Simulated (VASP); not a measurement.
# Si16AsC15 (a cell with a defect) in VASP: single point with PBE

Aim: the single point of Si16AsC15 (a cell with a defect) with PBE.

Program: VASP 6.6.1. These are calculated values, not measurements. Logs are shortened: lines on timing, memory, paths and dates and some standing lists are left out, and cuts for length are marked.

### Step 1. The cell of the first run

The cell holds a defect, 32 atoms: a = 7.586 Å, b = 7.586 Å, c = 7.586 Å, α = 109.47°, β = 109.47°, γ = 109.47°.

### Step 2. Single point, PBE, collinear spin

Input file INCAR:

```
SYSTEM = Si16AsC15
PREC = Accurate
ENCUT = 520
EDIFF = 1E-6
ISMEAR = -1
SIGMA = 0.01
LREAL = Auto
LASPH = .True.
NELM = 200
ALGO = Normal
ISIF = 2
LWAVE = .False.
LCHARG = .False.
ISPIN = 2
MAGMOM = 0.01 0.01 0.01 0.01 0.01 0.02 0.01 0.01 0.02 0.01 0.01 0.01 0.01 0.01 0.01 0.01 0.01 0.01 0.03 0 0.01 0.01 0.02 0.01 0.01 0.03 0.01 0.02 0.02 0.01 0.02 0.05
LORBIT = 11
NUPDOWN = 2.0
GGA = PE
NBANDS = 90
NELECT = 130.0
GGA_COMPAT = .False.
```

Input file KPOINTS:

```
regular mesh
0
Gamma
  1 1 1
  0 0 0
```

Input file POSCAR:

```
Si16AsC15
1.0
   -4.3797049987      4.3797049987     -4.3797049987
    4.3797049987      4.3797049987      4.3797049987
    4.3797049987     -4.3797049987     -4.3797049987
Si C As
16 15 1
Direct
    0.0012916256     -0.0016544784      0.7532641699
   -0.0017733946      0.2500892753      0.5049160059
   -0.0009728891      0.5045867635      0.2513969499
    0.0017732901      0.7523774972     -0.0006052706
    0.2535367453      0.0041602046      0.5031922490
    0.2176171836      0.2510733422      0.2514495845
    0.2459145961      0.4952995729     -0.0021227966
    0.2480233374      0.7518405722      0.7532417796
    0.5004135583     -0.0317175112      0.2514432500
    0.5005506076      0.2512252595     -0.0597864827
    0.4994609729      0.4966257739      0.7495720792
    0.4994311563      0.7488228434      0.5049159519
    0.7447027983     -0.0034089017     -0.0020758398
    0.7462682483      0.2500546737      0.7495765047
    0.8117322683      0.5624311823      0.5625825079
    0.7540253061      0.7496269661      0.2513835488
   -0.0078417398     -0.0010001304      0.0004535015
   -0.0010091189      0.2494866604      0.7513925092
    0.0109106166      0.5016586682      0.5029698531
    0.0016387636      0.7522167727      0.2513149859
    0.2427318596     -0.0067380801      0.7413553385
    0.2431546161      0.2499441606      0.5024155247
    0.2452310664      0.5045454289      0.2514072269
    0.2483453442      0.7427886637      0.0003882118
    0.4993322397     -0.0062022516      0.5024298093
    0.4995263997      0.5101034936     -0.0000451146
    0.4989761172      0.7495101081      0.7513780814
    0.7539056390     -0.0041337936      0.2513920794
    0.7593980685      0.2500825218     -0.0001262886
    0.7527612167      0.5032904488      0.7614152731
    0.7509601739      0.7615472160      0.5028080019
    0.5137126472      0.2643983874      0.2514808546
```

Potentials or basis: VASP PAW PBE potentials, release 64 (Si, C, As).

On the command line:

```bash
> cat potpaw_PBE.64/Si/POTCAR potpaw_PBE.64/C/POTCAR potpaw_PBE.64/As/POTCAR > POTCAR
> mpirun -np 1 vasp_gam > vasp.out
```

OUTCAR:

```text
SYSTEM = Si16AsC15
   PREC = Accurate
   ENCUT = 520
   EDIFF = 1E-6
   ISMEAR = -1
   LREAL = Auto
   LASPH = .True.
   NELM = 200
   ISIF = 2
   ISPIN = 2
   LORBIT = 11
   NUPDOWN = 2.0
   GGA = PE
   NELECT = 130.0

 ion  position               nearest neighbor table
   1  0.001  0.998  0.753-  31 1.87  21 1.88  17 1.90  18 1.92  15 2.71   4 3.05   8 3.06   7 3.08
                             6 3.10   2 3.10  13 3.10  12 3.11  16 3.11   5 3.11  10 3.13  14 3.14
   2  0.998  0.250  0.505-  22 1.86  18 1.87  19 1.88  28 1.90   6 2.93   7 3.05  14 3.08   9 3.09
                             1 3.10  16 3.10  11 3.10   5 3.10   8 3.11  15 3.12  13 3.14   3 3.15
   3  0.999  0.505  0.251-  23 1.87  20 1.87  29 1.89  19 1.89   6 2.93  16 3.04   5 3.09   4 3.10
                            12 3.10   7 3.10  14 3.11   8 3.11  10 3.12  15 3.12  13 3.15   2 3.15
   4  0.002  0.752  0.999-  30 1.86  24 1.89  17 1.89  20 1.91  15 2.72   1 3.05   8 3.05  16 3.10
                             3 3.10   9 3.10   6 3.10   7 3.10  13 3.11  11 3.11  14 3.11   5 3.12
   5  0.254  0.004  0.503-  21 1.86  25 1.89  22 1.89  20 1.91  10 2.72  11 3.05  14 3.05  16 3.09
                             3 3.09   9 3.10   6 3.10  12 3.10   2 3.10   1 3.11   8 3.11   4 3.12
   6  0.218  0.251  0.251-  22 1.85  17 1.85  23 1.86  32 2.21   3 2.93   2 2.93  13 2.93  12 3.09
                             7 3.09  11 3.10   1 3.10   5 3.10   4 3.10
   7  0.246  0.495  0.998-  24 1.87  18 1.87  26 1.88  23 1.90   9 2.93   2 3.05   1 3.08   6 3.09
                            14 3.09   3 3.10   8 3.10   4 3.10  11 3.11  10 3.12  12 3.14  16 3.15
   8  0.248  0.752  0.753-  19 1.87  21 1.88  24 1.90  27 1.91  15 2.71   4 3.05   1 3.06  13 3.08
                            12 3.10   9 3.10   7 3.10   2 3.11   3 3.11   5 3.11  10 3.13  11 3.14
   9  0.500  0.968  0.251-  25 1.85  24 1.85  28 1.86  32 2.21  16 2.93  12 2.93   7 2.93  13 3.09
[... 17 lines left out ...]
  19  0.011  0.502  0.503-  15 1.87   8 1.87   2 1.88   3 1.89
  20  0.002  0.752  0.251-  16 1.87   3 1.87   5 1.91   4 1.91
  21  0.243  0.993  0.741-  10 1.86   5 1.86   1 1.88   8 1.88
  22  0.243  0.250  0.502-   6 1.85   2 1.86   5 1.89  11 1.90
[... 8 lines left out ...]
  31  0.751  0.762  0.503-  15 1.87   1 1.87  12 1.88  16 1.89
  32  0.514  0.264  0.251-   6 2.21   9 2.21  15 2.30  10 2.30

  LATTYP: Found a body centered cubic cell.
 ALAT       =     8.7594099974

  Lattice vectors:

 A1 = (  -4.3797049987,   4.3797049987,  -4.3797049987)
 A2 = (   4.3797049987,   4.3797049987,   4.3797049987)
 A3 = (   4.3797049987,  -4.3797049987,  -4.3797049987)

Analysis of symmetry for initial positions (statically):
=====================================================================
 Subroutine PRICEL returns:
 Original cell was already a primitive cell.

 Routine SETGRP: Setting up the symmetry group for a
 body centered cubic supercell.

 Subroutine GETGRP returns: Found  1 space group operations
 (whereof  1 operations were pure point group operations)
 out of a pool of 48 trial point group operations.

The static configuration has the point symmetry C_1 .

Analysis of symmetry for dynamics (positions and initial velocities):
=====================================================================
 Subroutine PRICEL returns:
 Original cell was already a primitive cell.

 Routine SETGRP: Setting up the symmetry group for a
 body centered cubic supercell.

 Subroutine GETGRP returns: Found  1 space group operations
 (whereof  1 operations were pure point group operations)
 out of a pool of 48 trial point group operations.

The dynamic configuration has the point symmetry C_1 .

Analysis of structural, dynamic, and magnetic symmetry:
=====================================================================
 Subroutine PRICEL returns:
 Original cell was already a primitive cell.

 Routine SETGRP: Setting up the symmetry group for a
 body centered cubic supercell.

 Subroutine GETGRP returns: Found  1 space group operations
 (whereof  1 operations were pure point group operations)
 out of a pool of 48 trial point group operations.

The overall configuration has the point symmetry C_1 .

 Subroutine INISYM returns: Found  1 space group operations
 (whereof  1 operations are pure point group operations),
 and found     1 'primitive' translations

----------------------------------------------------------------------------------------

                                     Primitive cell

  volume of cell :     336.0428

  direct lattice vectors                    reciprocal lattice vectors
    -4.379704999  4.379704999 -4.379704999     0.000000000  0.114162940 -0.114162940
     4.379704999  4.379704999  4.379704999     0.114162940  0.114162940  0.000000000
     4.379704999 -4.379704999 -4.379704999     0.114162940  0.000000000 -0.114162940

  length of vectors
[... 102 lines left out ...]
   total plane-waves  NPLWV = 175616
   dimension x,y,z NGX =    56 NGY =   56 NGZ =   56
   dimension x,y,z NGXF=   112 NGYF=  112 NGZF=  112
   ions per type =              16  15   1
   NGX,Y,Z   is equivalent  to a cutoff of  12.27, 12.27, 12.27 a.u.
   NGXF,Y,Z  is equivalent  to a cutoff of  24.55, 24.55, 24.55 a.u.
 SYSTEM =  Si16AsC15
   PREC   = accura    normal or accurate (medium, high low for compatibility)
   ISTART =      0    job   : 0-new  1-cont  2-samecut
   ICHARG =      2    charge: 1-file 2-atom 10-const
   ISPIN  =      2    spin polarized calculation?
   LNONCOLLINEAR =      F non collinear calculations
   LSORBIT =      F    spin-orbit coupling
   LASPH  =      T    aspherical Exc in radial PAW
   ENCUT  =  520.0 eV  38.22 Ry    6.18 a.u.  14.10 14.10 14.10*2*pi/ulx,y,z
   NELM   =    200;   NELMIN=  2; NELMDL= -5     # of ELM steps
   EDIFF  = 0.1E-05   stopping-criterion for ELM
   LREAL  =      T    real-space projection
   EDIFFG = 0.1E-04   stopping-criterion for IOM
   NSW    =      0    number of steps for IOM
   IBRION =     -1    ionic relax: 0-MD 1-quasi-New 2-CG
   NFREE  =      0    steps in history (QN), initial steepest desc. (CG)
   ISIF   =      2    stress and relaxation
   ISYM   =      2    0-nonsym 1-usesym 2-fastsym
   POTIM  = 0.5000    time-step for ionic-motion
   TEBEG  =    0.0;   TEEND  =   0.0 temperature during run
   PSTRESS=    0.0 pullay stress
   NELECT =     130.0000    total number of electrons
   NUPDOWN=       2.0000    fix difference up-down
   EMIN   =  10.00;   EMAX   =-10.00  energy-range for DOS
   EFERMI =   0.00;   METHOD = LEGACY
   ISMEAR =    -1;   SIGMA  =   0.01  broadening in eV -4-tet -1-fermi 0-gaus
   EFERMI_NEDOS =   21; number of points for ismear=-14 and -15
   IALGO  =     38    algorithm
   IMIX   =      4    mixing-type and parameters
     AMIX     =   0.40;   BMIX     =  1.00
     AMIX_MAG =   1.60;   BMIX_MAG =  1.00
  volume/ion in A,a.u.               =      10.50        70.87
  Fermi-wavevector in a.u.,A,eV,Ry     =   1.192864  2.254187 19.360078  1.422926
  Thomas-Fermi vector in A             =   2.328892
   LORBIT       =     11    0 simple, 1 ext, 2 COOP (PROOUT), +10 PAW based schemes
   GGA     = PE    functional components
   LHFCALC =     F    Hartree Fock is set to
   AEXX    =    0.0000 exact exchange contribution
   IVDW    =     0    specifies the selected vdW correction
   LEPSILON=     F    determine dielectric tensor
   LRPA    =     F    only Hartree local field effects (RPA)
 spin polarized calculation
  energy-cutoff  :      520.00
  volume of cell :      336.04
 maximum number of plane-waves:      4475
   NGX = 29   NGY = 29   NGZ = 29

 number of electron     129.9999994 magnetization       1.9999968

 Free energy of the ion-electron system (eV)
  ---------------------------------------------------
  ext. energy  EPLUGINS =         0.00000000
  ---------------------------------------------------
  free energy    TOTEN  =      -219.37663631 eV

  energy without entropy =     -219.36561621  energy(sigma->0) =     -219.37112626

 E-fermi :   8.6103     XC(G=0): -11.4278

 val. band max:        9.6212849074   @ k =   0.0000   0.0000   0.0000
 cond. band min:       8.6524184659   @ k =   0.0000   0.0000   0.0000
 fundamental gap:     -0.9688664415
 Fermi energy:         9.6362837591

 spin component 1

 k-point     1 :       0.0000    0.0000    0.0000
  band No.  band energies     occupation
      1      -7.3366      1.00000
      2      -4.7040      1.00000
      3      -4.5736      1.00000
      4      -4.5295      1.00000
      5      -4.4354      1.00000
      6      -4.4127      1.00000
[... 69 lines left out ...]
     76      13.3487      0.00000
     77      13.5785      0.00000
 Fermi energy:         8.6102501117

 spin component 2

 k-point     1 :       0.0000    0.0000    0.0000
  band No.  band energies     occupation
      1      -7.2468      1.00000
      2      -4.6103      1.00000
      3      -4.4984      1.00000
      4      -4.4748      1.00000
      5      -4.3651      1.00000
      6      -4.3335      1.00000
[... 69 lines left out ...]
     76      13.5066      0.00000
     77      13.7540      0.00000
 [bands above 77 left out]

------------------------ aborting loop because EDIFF is reached ----------------------------------------

  FORCE on cell =-STRESS in cart. coord.  units (eV):
  Direction    XX          YY          ZZ          XY          YZ          ZX
  --------------------------------------------------------------------------------------
  -------------------------------------------------------------------------------------
  Total       34.2958692     29.5014698     34.1452803      0.0133945     -0.0233536      1.5484849
  in kB      163.5150866    140.6564551    162.7971119      0.0638621     -0.1113450      7.3828322
  external PRESSURE =     155.6562179 kB  Pullay stress =       0.0000000 kB

 VOLUME and BASIS-vectors are now :
 -----------------------------------------------------------------------------
  energy-cutoff  :      520.00
  volume of cell :      336.04
      direct lattice vectors                 reciprocal lattice vectors
    -4.379704999  4.379704999 -4.379704999     0.000000000  0.114162940 -0.114162940
     4.379704999  4.379704999  4.379704999     0.114162940  0.114162940  0.000000000
     4.379704999 -4.379704999 -4.379704999     0.114162940  0.000000000 -0.114162940

 POSITION                                       TOTAL-FORCE (eV/Angst)
 -----------------------------------------------------------------------------------
      7.66588      1.07904      1.06773         1.096058      0.368500      0.898529
     -1.06524      3.25587     -5.48800         0.011563      0.016144      0.130952
     -1.06446      5.48434     -3.26655         0.142628     -0.149437      0.123964
      7.66448     -1.07410     -1.08963         1.131364     -0.256278     -1.112593
      1.11164     -1.07520     -3.29603        -1.120903     -0.238514      1.094992
      1.24780      0.95145     -0.95475         0.261507     -0.207373      0.288797
[... 24 lines left out ...]
      2.24852      4.42219     -2.15578         0.073842      0.160657     -0.539196
      0.00949      2.30648     -2.19333        -0.005740      0.464909      0.001487
 -----------------------------------------------------------------------------------
    total drift:                                0.006682     -0.004815      0.021826

  FREE ENERGIE OF THE ION-ELECTRON SYSTEM (eV)
  ---------------------------------------------------
  free  energy   TOTEN  =      -219.3766363096 eV

  energy  without entropy=     -219.3656162148  energy(sigma->0) =     -219.37112626

 total charge

# of ion       s       p       d       tot
------------------------------------------
    1        0.699   0.972   0.000   1.671
    2        0.701   0.988   0.000   1.689
    3        0.700   0.984   0.000   1.685
    4        0.699   0.978   0.000   1.676
    5        0.699   0.977   0.000   1.676
    6        0.714   1.013   0.000   1.727
[... 24 lines left out ...]
   31        0.835   1.732   0.000   2.567
   32        1.207   1.890   0.072   3.169
--------------------------------------------------
tot         24.997  43.687   0.072  68.756

 magnetization (x)

# of ion       s       p       d       tot
------------------------------------------
    1        0.000   0.016   0.000   0.016
    2       -0.000   0.008   0.000   0.008
    3       -0.000   0.011   0.000   0.011
    4        0.000   0.012   0.000   0.012
    5        0.000   0.012   0.000   0.012
    6        0.001   0.025   0.000   0.025
[... 24 lines left out ...]
   31        0.008   0.011   0.000   0.019
   32        0.020   0.037   0.008   0.064
--------------------------------------------------
tot          0.156   0.302   0.008   0.465
```

Run time: 3.3 min. Hardware: 1 thread of Intel Xeon 8481C, shared host; peak memory 0.55 GiB.

Results:

```
Free energy                                           : -219.3766 eV
Largest force                                         : 1.939 eV/Å
Net moment                                            : 2.00 μB per cell
Site moments                                          : Si +0.02, +0.01, +0.03 (each value once); C +0.01, +0.02, +0.00 (each value once); As +0.06 μB
Valence electrons inside the program's atomic spheres : Si 1.67, 1.69, 1.68, 1.73, 1.72 (each value once); C 2.57, 2.56, 2.59 (each value once); As 3.17
```

Forces in eV/Å, atoms in the order of the input:
```
Si   1.096  0.368  0.899
Si   0.012  0.016  0.131
Si   0.143 -0.149  0.124
Si   1.131 -0.256 -1.113
Si  -1.121 -0.239  1.095
Si   0.262 -0.207  0.289
Si  -0.012  0.027 -0.129
Si  -0.898  0.348 -1.057
Si  -0.276 -0.205 -0.281
Si   1.215 -0.888 -1.214
Si   0.906  0.359  1.068
Si  -0.110  0.030  0.011
Si   0.101  0.022 -0.008
Si  -1.080  0.339 -0.873
Si  -1.231 -0.889  1.206
Si  -0.139 -0.139 -0.113
C   -0.721  0.309 -0.092
C   -0.001 -0.141 -0.007
C    0.520  0.173 -0.068
C    0.005  0.167 -0.001
C    0.022 -0.186 -0.024
C   -0.095  0.310 -0.724
C   -0.138 -0.214 -0.135
C    0.093  0.317  0.716
C    0.723  0.315  0.092
C   -0.531  0.163  0.068
C    0.002 -0.141 -0.008
C    0.139 -0.217  0.137
C   -0.063  0.166  0.524
C   -0.022 -0.186  0.027
C    0.074  0.161 -0.539
As  -0.006  0.465  0.001
```

Caveat: the k points lie up to 1.01 Å⁻¹ apart, too coarse for converged energies, forces and pressures; the cell carries a net charge on a neutralising background, which shifts energy and pressure; the cell is charged against a uniform background, so pressure and absolute levels hang on convention; the moment is held away from its start; the total moment is fixed, so each spin has its own Fermi level and the state may be an excited one.
